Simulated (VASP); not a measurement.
Write the native input for VASP 6.6.1 that does the following.

```
Task                   : relaxation of cell and atoms
Functional             : PBE
Potentials or basis    : VASP PAW PBE potentials, release 64 (Co, O)
Cutoff                 : 520 eV
k mesh                 : 12 × 12 × 12
Occupations            : gaussian, width 0.02 eV
Spin                   : no spin polarisation
Further INCAR settings : ALGO = Normal; EDIFF = 1e-07; IBRION = 2; EDIFFG = -0.002; NSW = 80; ISIF = 3
```

The structure of CoO lies in POSCAR:

```
CoO
1.0
    0.0000000000      2.1315000000      2.1315000000
    2.1315000000      0.0000000000      2.1315000000
    2.1315000000      2.1315000000      0.0000000000
Co O
1 1
Direct
    0.0000000000      0.0000000000      0.0000000000
    0.5000000000      0.5000000000      0.5000000000
```

One way to write it, as run:

INCAR

```
SYSTEM = CoO
PREC = Accurate ; ENCUT = 520
EDIFF = 1E-7 ; ISMEAR = 0
SIGMA = 0.02 ; LREAL = .False.
LASPH = .True. ; NELM = 60
ALGO = Normal ; ISIF = 3
LWAVE = .False. ; LCHARG = .False.
GGA = PE ; IBRION = 2
NSW = 80 ; EDIFFG = -0.002
```

KPOINTS

```
Automatic mesh
0
Gamma
  12 12 12
  0 0 0
```

Potentials or basis: VASP PAW PBE potentials, release 64 (Co, O).

The run is started by

```bash
$ cat potpaw_PBE.64/Co/POTCAR potpaw_PBE.64/O/POTCAR > POTCAR
$ mpirun -np 1 vasp_std > vasp.out
```

Results of the run:

| Item | Value |
| --- | --- |
| Relaxed volume | 8.61 Å³/atom |
| Relaxed cell | a = 2.899 Å, b = 2.899 Å, c = 2.899 Å, α = 60.00°, β = 60.00°, γ = 60.00° |
| Space group after relaxing (to 0.05 Å) | Fm-3m (No. 225) |
| Energy gained by relaxing | 74.1 meV/atom |
| Ionic steps | 6 |
| Pressure after relaxing | 0.0 GPa |
| Band gap on the k mesh | none (metal or under the smearing width) |

Caveat: the volume moved by -11 % from the deposited cell, more than functionals usually miss; an odd number of electrons without spin polarisation forces a metal; a magnetic or distorted state may lie lower; the run has no spin polarisation; semilocal functionals often make such compounds metallic where correlation or magnetic order opens a gap, which also shifts bond lengths.

Wall time 37 s on 1 thread of Intel(R) Xeon(R) Platinum 8488C (Sapphire Rapids), on a shared host, peak memory 0.16 GiB.
